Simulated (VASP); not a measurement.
# CaSc (Pmma) in VASP: single point with PBEsol

Aim: the single point of CaSc with PBEsol.

Everything below comes from runs of VASP 6.6.1. Logs are shortened: lines on timing, memory, paths and dates and some standing lists are left out, and cuts for length are marked.

**1. The cell of the first run**

The structure is orthorhombic, space group Pmma (No. 51). The conventional cell has a = 5.467 Å, b = 3.536 Å, c = 5.625 Å, α = 90.00°, β = 90.00°, γ = 90.00°. Within 4.4 Å of Ca (site symmetry mm2) lie 8 Sc at 3.31 to 3.33 Å and 6 Ca at 3.50 to 4.39 Å. Within 4.4 Å of Sc (site symmetry mm2) lie 8 Ca at 3.31 to 3.33 Å and 6 Sc at 3.51 to 4.38 Å.

**2. Single point, PBEsol (Mg replaced by Ca, lengths x 1.068, strained)**

Contents of INCAR:

```
PREC = Accurate
ENCUT = 520
EDIFF = 1E-6
ISMEAR = 0
SIGMA = 0.1
LREAL = False
LASPH = True
NELM = 100
ALGO = Normal
ISIF = 2
LWAVE = False
LCHARG = False
GGA = PS
NBANDS = 29
```

Contents of KPOINTS:

```
Automatic mesh
0
Gamma
  4 6 4
```

Contents of POSCAR:

```
CaSc
1.0
    5.4668590062      0.0000000000      0.0000000000
    0.0000000000      3.5362722843      0.0000000000
    0.0000000000      0.0000000000      5.6248429744
Ca Sc
2 2
Direct
    0.7500000000      0.5000000000      0.8054120000
    0.2500000000      0.5000000000      0.1945880000
    0.7500000000      0.0000000000      0.3040470000
    0.2500000000      0.0000000000      0.6959530000
```

Potentials or basis: VASP PAW PBE potentials, release 64 (Ca_sv, Sc_sv).

Command:

```console
> cat potpaw_PBE.64/Ca_sv/POTCAR potpaw_PBE.64/Sc_sv/POTCAR > POTCAR
> mpirun -np 1 vasp_std > vasp.out
```

OUTCAR:

```text
PREC = Accurate
   ENCUT = 520
   EDIFF = 1E-6
   ISMEAR = 0
   LREAL = False
   LASPH = True
   NELM = 100
   ISIF = 2
   GGA = PS

 ion  position               nearest neighbor table
   1  0.750  0.500  0.805-
   2  0.250  0.500  0.195-
   3  0.750  0.000  0.304-
   4  0.250  0.000  0.696-

  LATTYP: Found a simple orthorhombic cell.
 ALAT       =     3.5362722843
 B/A-ratio  =     1.5459383686
 C/A-ratio  =     1.5906136525

  Lattice vectors:

 A1 = (   0.0000000000,  -3.5362722843,   0.0000000000)
 A2 = (   5.4668590062,   0.0000000000,   0.0000000000)
 A3 = (   0.0000000000,   0.0000000000,   5.6248429744)

Analysis of symmetry for initial positions (statically):
=====================================================================
 Subroutine PRICEL returns:
 Original cell was already a primitive cell.

 Routine SETGRP: Setting up the symmetry group for a
 simple orthorhombic supercell.

 Subroutine GETGRP returns: Found  8 space group operations
 (whereof  4 operations were pure point group operations)
 out of a pool of  8 trial point group operations.

The static configuration has the point symmetry C_2h.
 The point group associated with its full space group is D_2h.

Analysis of symmetry for dynamics (positions and initial velocities):
=====================================================================
 Subroutine PRICEL returns:
 Original cell was already a primitive cell.

 Routine SETGRP: Setting up the symmetry group for a
 simple orthorhombic supercell.

 Subroutine GETGRP returns: Found  8 space group operations
 (whereof  4 operations were pure point group operations)
 out of a pool of  8 trial point group operations.

The dynamic configuration has the point symmetry C_2h.
 The point group associated with its full space group is D_2h.

 Subroutine INISYM returns: Found  8 space group operations
 (whereof  4 operations are pure point group operations),
 and found     1 'primitive' translations

----------------------------------------------------------------------------------------

                                     Primitive cell

  volume of cell :     108.7412

  direct lattice vectors                    reciprocal lattice vectors
     5.466859006  0.000000000  0.000000000     0.182920393  0.000000000  0.000000000
     0.000000000  3.536272284  0.000000000     0.000000000  0.282783655  0.000000000
     0.000000000  0.000000000  5.624842974     0.000000000  0.000000000  0.177782741

  length of vectors
     5.466859006  3.536272284  5.624842974     0.182920393  0.282783655  0.177782741

  position of ions in fractional coordinates (direct lattice)
     0.750000000  0.500000000  0.805412000
     0.250000000  0.500000000  0.194588000
     0.750000000  0.000000000  0.304047000
     0.250000000  0.000000000  0.695953000

  ion indices of the primitive-cell ions
   primitive index   ion index
                 1           1
                 2           2
                 3           3
                 4           4

----------------------------------------------------------------------------------------

 KPOINTS: Automatic mesh

Automatic generation of k-mesh.
 Grid dimensions read from file:
 generate k-points for:    4    6    4

 Generating k-lattice:

  Cartesian coordinates                     Fractional coordinates (reciprocal lattice)
     0.045730098  0.000000000  0.000000000     0.250000000  0.000000000  0.000000000
     0.000000000  0.047130609  0.000000000     0.000000000  0.166666667  0.000000000
     0.000000000  0.000000000  0.044445685     0.000000000  0.000000000  0.250000000

  Length of vectors
     0.045730098  0.047130609  0.044445685

  Shift w.r.t. Gamma in fractional coordinates (k-lattice)
     0.000000000  0.000000000  0.000000000

 Subroutine IBZKPT returns following result:
 ===========================================

 Found     36 irreducible k-points:

 Following reciprocal coordinates:
            Coordinates               Weight
  0.000000  0.000000  0.000000      1.000000
  0.250000  0.000000  0.000000      2.000000
  0.500000  0.000000  0.000000      1.000000
  0.000000  0.166667  0.000000      2.000000
  0.250000  0.166667  0.000000      4.000000
  0.500000  0.166667  0.000000      2.000000
[... 16 lines left out ...]
  0.250000  0.500000  0.250000      4.000000
  0.500000  0.500000  0.250000      2.000000
 [... further k-points ...]
   k-points           NKPTS =     36   k-points in BZ     NKDIM =     36   number of bands    NBANDS=     29
   number of dos      NEDOS =    301   number of ions     NIONS =      4
   total plane-waves  NPLWV =  49392
   dimension x,y,z NGX =    42 NGY =   28 NGZ =   42
   dimension x,y,z NGXF=    84 NGYF=   56 NGZF=   84
   ions per type =               2   2
   NGX,Y,Z   is equivalent  to a cutoff of  12.77, 13.16, 12.41 a.u.
   NGXF,Y,Z  is equivalent  to a cutoff of  25.54, 26.33, 24.83 a.u.
 SYSTEM =  unknown system
   PREC   = accura    normal or accurate (medium, high low for compatibility)
   ISTART =      0    job   : 0-new  1-cont  2-samecut
   ICHARG =      2    charge: 1-file 2-atom 10-const
   ISPIN  =      1    spin polarized calculation?
   LNONCOLLINEAR =      F non collinear calculations
   LSORBIT =      F    spin-orbit coupling
   LASPH  =      T    aspherical Exc in radial PAW
   ENCUT  =  520.0 eV  38.22 Ry    6.18 a.u.  10.16  6.58 10.46*2*pi/ulx,y,z
   NELM   =    100;   NELMIN=  2; NELMDL= -5     # of ELM steps
   EDIFF  = 0.1E-05   stopping-criterion for ELM
   LREAL  =      F    real-space projection
[... 7 lines left out ...]
   TEBEG  =    0.0;   TEEND  =   0.0 temperature during run
   PSTRESS=    0.0 pullay stress
   NELECT =      42.0000    total number of electrons
   NUPDOWN=      -1.0000    fix difference up-down
   EMIN   =  10.00;   EMAX   =-10.00  energy-range for DOS
   EFERMI =   0.00;   METHOD = LEGACY
   ISMEAR =     0;   SIGMA  =   0.10  broadening in eV -4-tet -1-fermi 0-gaus
   EFERMI_NEDOS =   21; number of points for ismear=-14 and -15
   IALGO  =     38    algorithm
   IMIX   =      4    mixing-type and parameters
     AMIX     =   0.40;   BMIX     =  1.00
     AMIX_MAG =   1.60;   BMIX_MAG =  1.00
  volume/ion in A,a.u.               =      27.19       183.46
  Fermi-wavevector in a.u.,A,eV,Ry     =   1.192230  2.252987 19.339480  1.421412
  Thomas-Fermi vector in A             =   2.328273
   LORBIT       =      0    0 simple, 1 ext, 2 COOP (PROOUT), +10 PAW based schemes
   GGA     = PS    functional components
   LHFCALC =     F    Hartree Fock is set to
   AEXX    =    0.0000 exact exchange contribution
   IVDW    =     0    specifies the selected vdW correction
   LEPSILON=     F    determine dielectric tensor
   LRPA    =     F    only Hartree local field effects (RPA)
 non-spin polarized calculation
 Gauss-broadening in eV      SIGMA  =   0.10
  energy-cutoff  :      520.00
  volume of cell :      108.74
 maximum number of plane-waves:      2954
 NGX is ok and might be reduce to    42
   NGX = 21   NGY = 13   NGZ = 21

 number of electron      41.9999998 magnetization

 Free energy of the ion-electron system (eV)
  ---------------------------------------------------
  ext. energy  EPLUGINS =         0.00000000
  ---------------------------------------------------
  free energy    TOTEN  =       -16.14397870 eV

  energy without entropy =      -16.10531273  energy(sigma->0) =      -16.12464572

 E-fermi :   3.4695     XC(G=0):  -9.4639

 val. band max:        3.4674421596   @ k =   0.0000   0.1667   0.0000
 cond. band min:       3.4716500857   @ k =   0.0000   0.5000   0.2500
 fundamental gap:      0.0042079261
 Fermi energy:         3.4695206489

 k-point     1 :       0.0000    0.0000    0.0000
  band No.  band energies     occupation
      1     -46.1260      2.00000
      2     -46.1175      2.00000
      3     -36.9651      2.00000
      4     -36.9429      2.00000
      5     -24.8999      2.00000
      6     -24.8868      2.00000
[... 21 lines left out ...]
     28       5.4803      0.00000
     29       5.5633      0.00000

 k-point     2 :       0.2500    0.0000    0.0000
  band No.  band energies     occupation
      1     -46.1248      2.00000
      2     -46.1187      2.00000
      3     -36.9620      2.00000
      4     -36.9463      2.00000
      5     -24.8992      2.00000
      6     -24.8895      2.00000
[... 21 lines left out ...]
     28       5.5052      0.00000
     29       5.5901      0.00000

 k-point     3 :       0.5000    0.0000    0.0000
  band No.  band energies     occupation
      1     -46.1217      2.00000
      2     -46.1217      2.00000
      3     -36.9543      2.00000
      4     -36.9543      2.00000
      5     -24.8954      2.00000
      6     -24.8954      2.00000
[... 21 lines left out ...]
     28       5.4979      0.00000
     29       5.5287      0.00000

 k-point     4 :       0.0000    0.1667    0.0000
  band No.  band energies     occupation
      1     -46.1242      2.00000
      2     -46.1157      2.00000
      3     -36.9605      2.00000
      4     -36.9383      2.00000
      5     -24.8965      2.00000
      6     -24.8833      2.00000
[... 21 lines left out ...]
     28       5.4162      0.00000
     29       5.5024      0.00000

 k-point     5 :       0.2500    0.1667    0.0000
  band No.  band energies     occupation
      1     -46.1229      2.00000
      2     -46.1169      2.00000
      3     -36.9573      2.00000
      4     -36.9416      2.00000
      5     -24.8958      2.00000
      6     -24.8865      2.00000
[... 21 lines left out ...]
     28       5.2087      0.00000
     29       5.6788      0.00000
[... 510 lines left out ...]
     28       4.5280      0.00000
     29       5.8758      0.00000

 k-point    22 :       0.0000    0.5000    0.2500
  band No.  band energies     occupation
      1     -46.1184      2.00000
      2     -46.1104      2.00000
      3     -36.9460      2.00000
      4     -36.9249      2.00000
      5     -24.8844      2.00000
      6     -24.8760      2.00000
[... 21 lines left out ...]
     28       5.1644      0.00000
     29       5.5289      0.00000

 k-point    23 :       0.2500    0.5000    0.2500
  band No.  band energies     occupation
      1     -46.1172      2.00000
      2     -46.1116      2.00000
      3     -36.9429      2.00000
      4     -36.9280      2.00000
      5     -24.8867      2.00000
      6     -24.8791      2.00000
[... 21 lines left out ...]
     28       4.8483      0.00000
     29       5.6440      0.00000

 k-point    24 :       0.5000    0.5000    0.2500
  band No.  band energies     occupation
      1     -46.1144      2.00000
      2     -46.1144      2.00000
      3     -36.9354      2.00000
      4     -36.9354      2.00000
      5     -24.8865      2.00000
      6     -24.8865      2.00000
[... 21 lines left out ...]
     28       4.4951      0.00000
     29       5.9642      0.00000

 [... further k-points ...]

------------------------ aborting loop because EDIFF is reached ----------------------------------------

  FORCE on cell =-STRESS in cart. coord.  units (eV):
  Direction    XX          YY          ZZ          XY          YZ          ZX
  --------------------------------------------------------------------------------------
  -------------------------------------------------------------------------------------
  Total        2.5852287      2.3875284      2.9983310      0.0000000      0.0000000      0.0000000
  in kB       38.0904032     35.1775151     44.1769970      0.0000000      0.0000000      0.0000000
  external PRESSURE =      39.1483051 kB  Pullay stress =       0.0000000 kB

 VOLUME and BASIS-vectors are now :
 -----------------------------------------------------------------------------
  energy-cutoff  :      520.00
  volume of cell :      108.74
      direct lattice vectors                 reciprocal lattice vectors
     5.466859006  0.000000000  0.000000000     0.182920393  0.000000000  0.000000000
     0.000000000  3.536272284  0.000000000     0.000000000  0.282783655  0.000000000
     0.000000000  0.000000000  5.624842974     0.000000000  0.000000000  0.177782741

 POSITION                                       TOTAL-FORCE (eV/Angst)
 -----------------------------------------------------------------------------------
      4.10014      1.76814      4.53032         0.000000     -0.000000     -0.250242
      1.36671      1.76814      1.09453         0.000000      0.000000      0.250242
      4.10014      0.00000      1.71022        -0.000000     -0.000000      0.400586
      1.36671      0.00000      3.91463        -0.000000     -0.000000     -0.400586
 -----------------------------------------------------------------------------------
    total drift:                                0.000000      0.000000     -0.000000

  FREE ENERGIE OF THE ION-ELECTRON SYSTEM (eV)
  ---------------------------------------------------
  free  energy   TOTEN  =       -16.1439787037 eV

  energy  without entropy=      -16.1053127339  energy(sigma->0) =      -16.12464572
```

Run time: 56 s. Hardware: 1 thread of AMD EPYC 9R45 (Zen 5), shared host; peak memory 0.24 GiB.

What came out:

| Quantity | Value |
| --- | --- |
| Free energy | -16.1440 eV |
| Pressure | 3.9 GPa |
| Largest force | 0.401 eV/Å |
| Band gap on the k mesh | zero (bands 21 and 22 overlap by 0.48 eV) |

Forces on the atoms (eV/Å):
```
Ca   0.000  0.000 -0.250
Ca   0.000  0.000  0.250
Sc   0.000  0.000  0.401
Sc   0.000  0.000 -0.401
```

Levels at points of the mesh, in eV from the Fermi level:
```csv
k point,band 18,band 19,band 20,band 21,band 22,band 23,band 24,band 25
"(0.00, 0.00, 0.00)",-1.58,-1.28,-0.74,-0.73,0.12,0.45,1.25,1.30
"(0.50, 0.00, 0.00)",-3.41,-0.99,-0.99,-0.04,-0.04,0.98,0.98,1.47
"(0.00, 0.50, 0.00)",-1.70,-0.24,-0.18,-0.02,0.04,0.13,0.16,0.81
"(0.50, 0.50, 0.00)",-1.12,-1.00,-1.00,0.20,0.20,0.34,0.34,0.68
"(0.00, 0.00, 0.50)",-3.42,-0.58,-0.57,-0.36,-0.18,0.55,1.40,1.53
"(0.50, 0.00, 0.50)",-2.44,-2.13,-2.13,0.29,0.29,1.01,1.01,1.70
"(0.00, 0.50, 0.50)",-1.20,-0.92,-0.90,-0.32,-0.18,-0.01,0.09,0.72
"(0.50, 0.50, 0.50)",-1.42,-1.23,-1.23,0.27,0.27,0.44,0.44,0.98
```

Caveat: the cell differs from its parent crystal (Mg replaced by Ca, lengths x 1.068, strained); the cell stands under pressure; the PAW data sets were made with another functional, which shifts forces and pressure a little.
